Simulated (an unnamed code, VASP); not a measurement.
**Ta4GaSe8: VASP beside the unnamed code**

One calculation is typed for both programs; each brings its own data sets and cutoff. How far apart do they land? Other levels of theory on this material are compared in a session of their own.

Program: the unnamed code. Level of theory: plane waves, with VASP 6.6.1 beside it; band structure at LDA. Results are calculated unless marked as measured.

**1. The starting structure**

Symmetry: F-43m, No. 216, cubic system. Conventional cell: a = 10.358 Å, b = 10.358 Å, c = 10.358 Å, α = 90.00°, β = 90.00°, γ = 90.00°. Nearest to Ta lie 6 Se at 2.51 to 2.76 Å. Se has 1 Ga at 2.43 Å and 3 Ta at 2.76 Å nearest. Se has 3 Ta at 2.51 Å nearest. Nearest to Ga lie 4 Se at 2.43 Å. Farther neighbours and most contacts between anions are not listed.

Coordinates:

```cif
data_structure
_symmetry_space_group_name_H-M 'P 1'
_symmetry_Int_Tables_number 1
_cell_length_a 7.3242
_cell_length_b 7.3242
_cell_length_c 7.3242
_cell_angle_alpha 60.000
_cell_angle_beta 60.000
_cell_angle_gamma 60.000
_cell_volume 277.82
loop_
_atom_site_label
_atom_site_type_symbol
_atom_site_fract_x
_atom_site_fract_y
_atom_site_fract_z
_atom_site_occupancy
Ta1 Ta 0.80741 0.39753 0.39753 1
Ta2 Ta 0.39753 0.39753 0.39753 1
Ta3 Ta 0.39753 0.39753 0.80741 1
Ta4 Ta 0.39753 0.80741 0.39753 1
Se5 Se 0.59380 0.13540 0.13540 1
Se6 Se 0.13540 0.13540 0.13540 1
Se7 Se 0.13540 0.13540 0.59380 1
Se8 Se 0.13540 0.59380 0.13540 1
Se9 Se 0.09290 0.63570 0.63570 1
Se10 Se 0.63570 0.63570 0.63570 1
Se11 Se 0.63570 0.63570 0.09290 1
Se12 Se 0.63570 0.09290 0.63570 1
Ga13 Ga 0.00000 0.00000 0.00000 1
```

**2. VASP: band structure, LDA**

With cell and atoms fixed, the geometry can't cause a difference; cores, projectors, grids and the points listed under the comparison can.

Lines of VASP's logs that name or quote its potential files are left out.

INCAR reads:

```
SYSTEM = Ta4GaSe8
PREC = Accurate
ENCUT = 350
EDIFF = 1E-06
NELM = 100
ISMEAR = 0
SIGMA = 0.03
LREAL = .FALSE.
ALGO = Normal
GGA = CA
NBANDS = 82
LORBIT = 11
LWAVE = .FALSE.
LCHARG = .FALSE.
KPAR = 8
```

POSCAR reads:

```
Ta4GaSe8
1.0
    0.0000000000      5.1790000000      5.1790000000
    5.1790000000      0.0000000000      5.1790000000
    5.1790000000      5.1790000000      0.0000000000
Ta Se Ga
4 8 1
Direct
    0.8074100000      0.3975300000      0.3975300000
    0.3975300000      0.3975300000      0.3975300000
    0.3975300000      0.3975300000      0.8074100000
    0.3975300000      0.8074100000      0.3975300000
    0.5938000000      0.1354000000      0.1354000000
    0.1354000000      0.1354000000      0.1354000000
    0.1354000000      0.1354000000      0.5938000000
    0.1354000000      0.5938000000      0.1354000000
    0.0929000000      0.6357000000      0.6357000000
    0.6357000000      0.6357000000      0.6357000000
    0.6357000000      0.6357000000      0.0929000000
    0.6357000000      0.0929000000      0.6357000000
    0.0000000000      0.0000000000      0.0000000000
```

KPOINTS reads:

```
Automatic mesh
0
Gamma
4 4 4
0 0 0
```

KPOINTS_OPT reads:

```
Line mode
8
Line-mode
Reciprocal
  0.00000000   0.00000000   0.00000000 GAMMA
  0.50000000   0.00000000   0.50000000 X

  0.50000000   0.00000000   0.50000000 X
  0.50000000   0.25000000   0.75000000 W

  0.50000000   0.25000000   0.75000000 W
  0.37500000   0.37500000   0.75000000 K

  0.37500000   0.37500000   0.75000000 K
  0.00000000   0.00000000   0.00000000 GAMMA

  0.00000000   0.00000000   0.00000000 GAMMA
  0.50000000   0.50000000   0.50000000 L

  0.50000000   0.50000000   0.50000000 L
  0.62500000   0.25000000   0.62500000 U

  0.62500000   0.25000000   0.62500000 U
  0.50000000   0.25000000   0.75000000 W

  0.50000000   0.25000000   0.75000000 W
  0.50000000   0.50000000   0.50000000 L

  0.50000000   0.50000000   0.50000000 L
  0.37500000   0.37500000   0.75000000 K

  0.62500000   0.25000000   0.62500000 U
  0.50000000   0.00000000   0.50000000 X
```

Potentials, in the order of the species: Ta_pv, Se and Ga_d (LDA family, release 64).

The run is started by

```console
$ mpirun -np 8 vasp_std
```

Numbers of over 12 decimals in the logs are rounded to 6 here.

What it wrote:

```text
[banner, memory and clock lines left out]
running    8 mpi-ranks, on    1 nodes
 distrk:  each k-point on    1 cores,    8 groups
 distr:  one band on    1 cores,    1 groups

 POSCAR found type information on POSCAR TaSeGa
 POSCAR found :  3 types and      13 ions
|                                                                             |
|           W    W    AA    RRRRR   N    N  II  N    N   GGGG   !!!           |
|           W    W   A  A   R    R  NN   N  II  NN   N  G    G  !!!           |
|           W    W  A    A  R    R  N N  N  II  N N  N  G       !!!           |
|           W WW W  AAAAAA  RRRRR   N  N N  II  N  N N  G  GGG   !            |
|           WW  WW  A    A  R   R   N   NN  II  N   NN  G    G                |
|           W    W  A    A  R    R  N    N  II  N    N   GGGG   !!!           |
|                                                                             |
|     For optimal performance we recommend to set                             |
|       NCORE = 2 up to number-of-cores-per-socket                            |
|     NCORE specifies how many cores store one orbital (NPAR=cpu/NCORE).      |
|     This setting can greatly improve the performance of VASP for DFT.       |
|     The default, NCORE=1 might be grossly inefficient on modern             |
|     multi-core architectures or massively parallel machines. Do your        |
|     Unfortunately you need to use the default for GW and RPA                |
|     calculations (for HF NCORE is supported but not extensively tested      |
|     yet).                                                                   |
|                                                                             |

 LDA part: xc-table for (Slater(with rela. corr.)+CA(PZ))
 , standard interpolation
 POSCAR, INCAR and KPOINTS ok, starting setup
 FFT: planning ... GRIDC
 FFT: planning ... GRID_SOFT
 FFT: planning ... GRID
 WAVECAR not read
 entering main loop
       N       E                     dE             d eps       ncg     rms          rms(c)
DAV:   1     0.802597293724E+03    0.80260E+03   -0.38554E+04  1400   0.101E+03
DAV:   2    -0.903810696522E+01   -0.81164E+03   -0.75916E+03  1496   0.303E+02
DAV:   3    -0.984428047135E+02   -0.89405E+02   -0.86008E+02  1592   0.980E+01
DAV:   4    -0.102280997049E+03   -0.38382E+01   -0.37883E+01  1552   0.209E+01
DAV:   5    -0.102372432170E+03   -0.91435E-01   -0.91267E-01  1672   0.312E+00    0.312E+01
DAV:   6    -0.988399677143E+02    0.35325E+01   -0.58696E+00  1528   0.152E+01    0.143E+01
DAV:   7    -0.983679604126E+02    0.47201E+00   -0.19608E+00  1534   0.490E+00    0.427E+00
DAV:   8    -0.983474766949E+02    0.20484E-01   -0.30223E-01  1614   0.181E+00    0.140E+00
DAV:   9    -0.983374323223E+02    0.10044E-01   -0.22478E-02  1710   0.591E-01    0.458E-01
DAV:  10    -0.983368926984E+02    0.53962E-03   -0.53903E-03  1558   0.227E-01    0.135E-01
DAV:  11    -0.983368992136E+02   -0.65152E-05   -0.27361E-04  1734   0.553E-02    0.577E-02
DAV:  12    -0.983369072001E+02   -0.79865E-05   -0.37015E-05  1462   0.220E-02    0.179E-02
DAV:  13    -0.983369075093E+02   -0.30922E-06   -0.68235E-06  1518   0.963E-03
   1 F= -.98336908E+02 E0= -.98334044E+02  d E =-.572793E-02
 Start KPOINTS_OPT (optional k-point list driver)
k-point batch [1-8\80]
       N       E                     dE             ncg
DAV:   1     0.861547356169E+02   -0.73165E+04     1440
DAV:   2    -0.632174426813E+04   -0.64079E+04     1488
DAV:   3    -0.702192878954E+04   -0.70018E+03     1584
DAV:   4    -0.705204561505E+04   -0.30117E+02     1566
DAV:   5    -0.705274518429E+04   -0.69957E+00     1664
DAV:   6    -0.705278161210E+04   -0.36428E-01     1992
DAV:   7    -0.705278185828E+04   -0.24617E-03     1688
DAV:   8    -0.705278186607E+04   -0.77985E-05     1696
DAV:   9    -0.705278186621E+04   -0.13527E-06     1118
[...]
k-point batch [73-80\80]
       N       E                     dE             ncg
DAV:   1     0.788923429755E+02   -0.13672E+05     1464
DAV:   2    -0.634481578847E+04   -0.64237E+04     1480
DAV:   3    -0.705222281819E+04   -0.70741E+03     1582
DAV:   4    -0.708181863940E+04   -0.29596E+02     1576
DAV:   5    -0.708252497538E+04   -0.70634E+00     1704
DAV:   6    -0.708255888092E+04   -0.33906E-01     1976
DAV:   7    -0.708255921355E+04   -0.33263E-03     1728
DAV:   8    -0.708255921973E+04   -0.61770E-05     1680
DAV:   9    -0.708255921986E+04   -0.13118E-06     1136
```

OUTCAR, selected parts (step 2):

```text
ion  position               nearest neighbor table
   1  0.807  0.398  0.398-  10 2.51  11 2.51  12 2.51   8 2.76   7 2.76   6 2.76   2 3.00   3 3.00
                             4 3.00
   2  0.398  0.398  0.398-   9 2.51  11 2.51  12 2.51   5 2.76   7 2.76   8 2.76   1 3.00   3 3.00
                             4 3.00
   3  0.398  0.398  0.807-  10 2.51   9 2.51  12 2.51   8 2.76   5 2.76   6 2.76   1 3.00   2 3.00
                             4 3.00
   4  0.398  0.807  0.398-  10 2.51   9 2.51  11 2.51   7 2.76   5 2.76   6 2.76   1 3.00   2 3.00
                             3 3.00
   5  0.594  0.135  0.135-  13 2.43   4 2.76   3 2.76   2 2.76
   6  0.135  0.135  0.135-  13 2.43   3 2.76   4 2.76   1 2.76
   7  0.135  0.135  0.594-  13 2.43   4 2.76   1 2.76   2 2.76
   8  0.135  0.594  0.135-  13 2.43   3 2.76   1 2.76   2 2.76
   9  0.093  0.636  0.636-   2 2.51   3 2.51   4 2.51
  10  0.636  0.636  0.636-   1 2.51   3 2.51   4 2.51
  11  0.636  0.636  0.093-   2 2.51   1 2.51   4 2.51
  12  0.636  0.093  0.636-   2 2.51   1 2.51   3 2.51
  13  0.000  0.000  0.000-   6 2.43   7 2.43   5 2.43   8 2.43

  LATTYP: Found a face centered cubic cell.
 ALAT       =    10.3580000000

 Subroutine GETGRP returns: Found 24 space group operations
 (whereof 24 operations were pure point group operations)

The static configuration has the point symmetry T_d .

 Found      8 irreducible k-points:

   k-points           NKPTS =      8   k-points in BZ     NKDIM =      8   number of bands    NBANDS=     82

   dimension x,y,z NGX =    48 NGY =   48 NGZ =   48
   dimension x,y,z NGXF=    96 NGYF=   96 NGZF=   96

   ENCUT  =  350.0 eV  25.72 Ry    5.07 a.u.  11.17 11.17 11.17*2*pi/ulx,y,z

   NELECT =     105.0000    total number of electrons

 k-points in reciprocal lattice and weights: Automatic mesh
   0.00000000  0.00000000  0.00000000       0.016
   0.25000000  0.00000000  0.00000000       0.125
   0.50000000  0.00000000  0.00000000       0.062
   0.25000000  0.25000000  0.00000000       0.094
   0.50000000  0.25000000  0.00000000       0.375
  -0.25000000  0.25000000  0.00000000       0.188
   0.50000000  0.50000000  0.00000000       0.047
  -0.25000000  0.50000000  0.25000000       0.094

 average (electrostatic) potential at core
       1 -38.6219       2 -38.6219       3 -38.6219       4 -38.6219       5 -59.8579
       6 -59.8579       7 -59.8579       8 -59.8579       9 -59.6954      10 -59.6954
      11 -59.6954      12 -59.6954      13 -67.2292

 E-fermi :   5.0464

 k-point     1 :       0.0000    0.0000    0.0000
  band No.  band energies     occupation
    ...
     48       3.7537      2.00000
     49       3.7537      2.00000
     50       3.7537      2.00000
     51       3.8404      2.00000
     52       3.8404      2.00000
     53       5.1707      0.00000
     54       5.1707      0.00000
     55       5.1707      0.00000
     56       5.3942      0.00000
     57       7.3268      0.00000
    ...

 k-point     2 :       0.2500    0.0000    0.0000
  band No.  band energies     occupation
    ...
     48       3.1830      2.00000
     49       3.5277      2.00000
     50       3.5277      2.00000
     51       4.1418      2.00000
     52       4.1418      2.00000
     53       5.2238      0.00000
     54       5.2750      0.00000
     55       5.2750      0.00000
     56       5.6724      0.00000
     57       7.1685      0.00000
    ...

 k-point     3 :       0.5000    0.0000    0.0000
  band No.  band energies     occupation
    ...
     48       3.1898      2.00000
     49       3.1898      2.00000
     50       3.3258      2.00000
     51       4.2656      2.00000
     52       4.2656      2.00000
     53       5.1406      0.00001
     54       5.3177      0.00000
     55       5.3177      0.00000
     56       5.7416      0.00000
     57       7.1022      0.00000
    ...

  Total       -3.9836513     -3.9836513     -3.9836513      0.0000000      0.0000000     -0.0000000
  in kB      -22.9733414    -22.9733414    -22.9733414      0.0000000      0.0000000     -0.0000000
  external PRESSURE =     -22.9733414 kB  Pullay stress =       0.0000000 kB

  energy-cutoff  :      350.00
  volume of cell :      277.82
      direct lattice vectors                 reciprocal lattice vectors
     0.000000000  5.179000000  5.179000000    -0.096543734  0.096543734  0.096543734
     5.179000000  0.000000000  5.179000000     0.096543734 -0.096543734  0.096543734
     5.179000000  5.179000000  0.000000000     0.096543734  0.096543734 -0.096543734

 POSITION                                       TOTAL-FORCE (eV/Angst)
 -----------------------------------------------------------------------------------
      4.11762      6.24038      6.24038        -0.033412      0.033412      0.033412
      4.11762      4.11762      4.11762        -0.033412     -0.033412     -0.033412
      6.24038      6.24038      4.11762         0.033412      0.033412     -0.033412
      6.24038      4.11762      6.24038         0.033412     -0.033412      0.033412
      1.40247      3.77653      3.77653         0.066092     -0.066092     -0.066092
      1.40247      1.40247      1.40247         0.066092      0.066092      0.066092
      3.77653      3.77653      1.40247        -0.066092     -0.066092      0.066092
      3.77653      1.40247      3.77653        -0.066092      0.066092     -0.066092
      6.58458      3.77342      3.77342         0.040198     -0.040198     -0.040198
      6.58458      6.58458      6.58458         0.040198      0.040198      0.040198
      3.77342      3.77342      6.58458        -0.040198     -0.040198      0.040198
      3.77342      6.58458      3.77342        -0.040198      0.040198     -0.040198
      0.00000      0.00000      0.00000        -0.000000     -0.000000     -0.000000
 -----------------------------------------------------------------------------------
    total drift:                               -0.000002     -0.000002     -0.000002

  FREE ENERGIE OF THE ION-ELECTRON SYSTEM (eV)
  ---------------------------------------------------
  free  energy   TOTEN  =       -98.3369075093 eV

  energy  without entropy=      -98.3311795811  energy(sigma->0) =      -98.33404355

 total charge
# of ion       s       p       d       tot
------------------------------------------
    1        0.296   6.171   2.404   8.871
    2        0.296   6.171   2.404   8.871
    3        0.296   6.171   2.404   8.871
    4        0.296   6.171   2.404   8.871
    5        1.447   2.400   0.040   3.887
    6        1.447   2.400   0.040   3.887
    7        1.447   2.400   0.040   3.887
    8        1.447   2.400   0.040   3.887
    9        1.473   2.392   0.071   3.936
   10        1.473   2.392   0.071   3.936
   11        1.473   2.392   0.071   3.936
   12        1.473   2.392   0.071   3.936
   13        0.888   0.728  10.014  11.630
--------------------------------------------------
tot         13.749  44.581  20.077  78.407

[... 3 further parts left out ...]
```

The run ends at a pressure of -2.30 GPa, with forces up to 0.11 eV/Å.

[end of part 1 of 2]

[Lines on the potential files, build, host, timing and source positions are cut from VASP's logs without a mark.]

[Logs are printed without paths, hosts, clocks, repeated set-up lines and the standing remarks that a program may print on its own settings, such as how far it seeks lower states.]

[Hosts, paths, dates, database ids (printed as entryN), source tags and the programs' standing remarks are cut or masked in the printed files.]
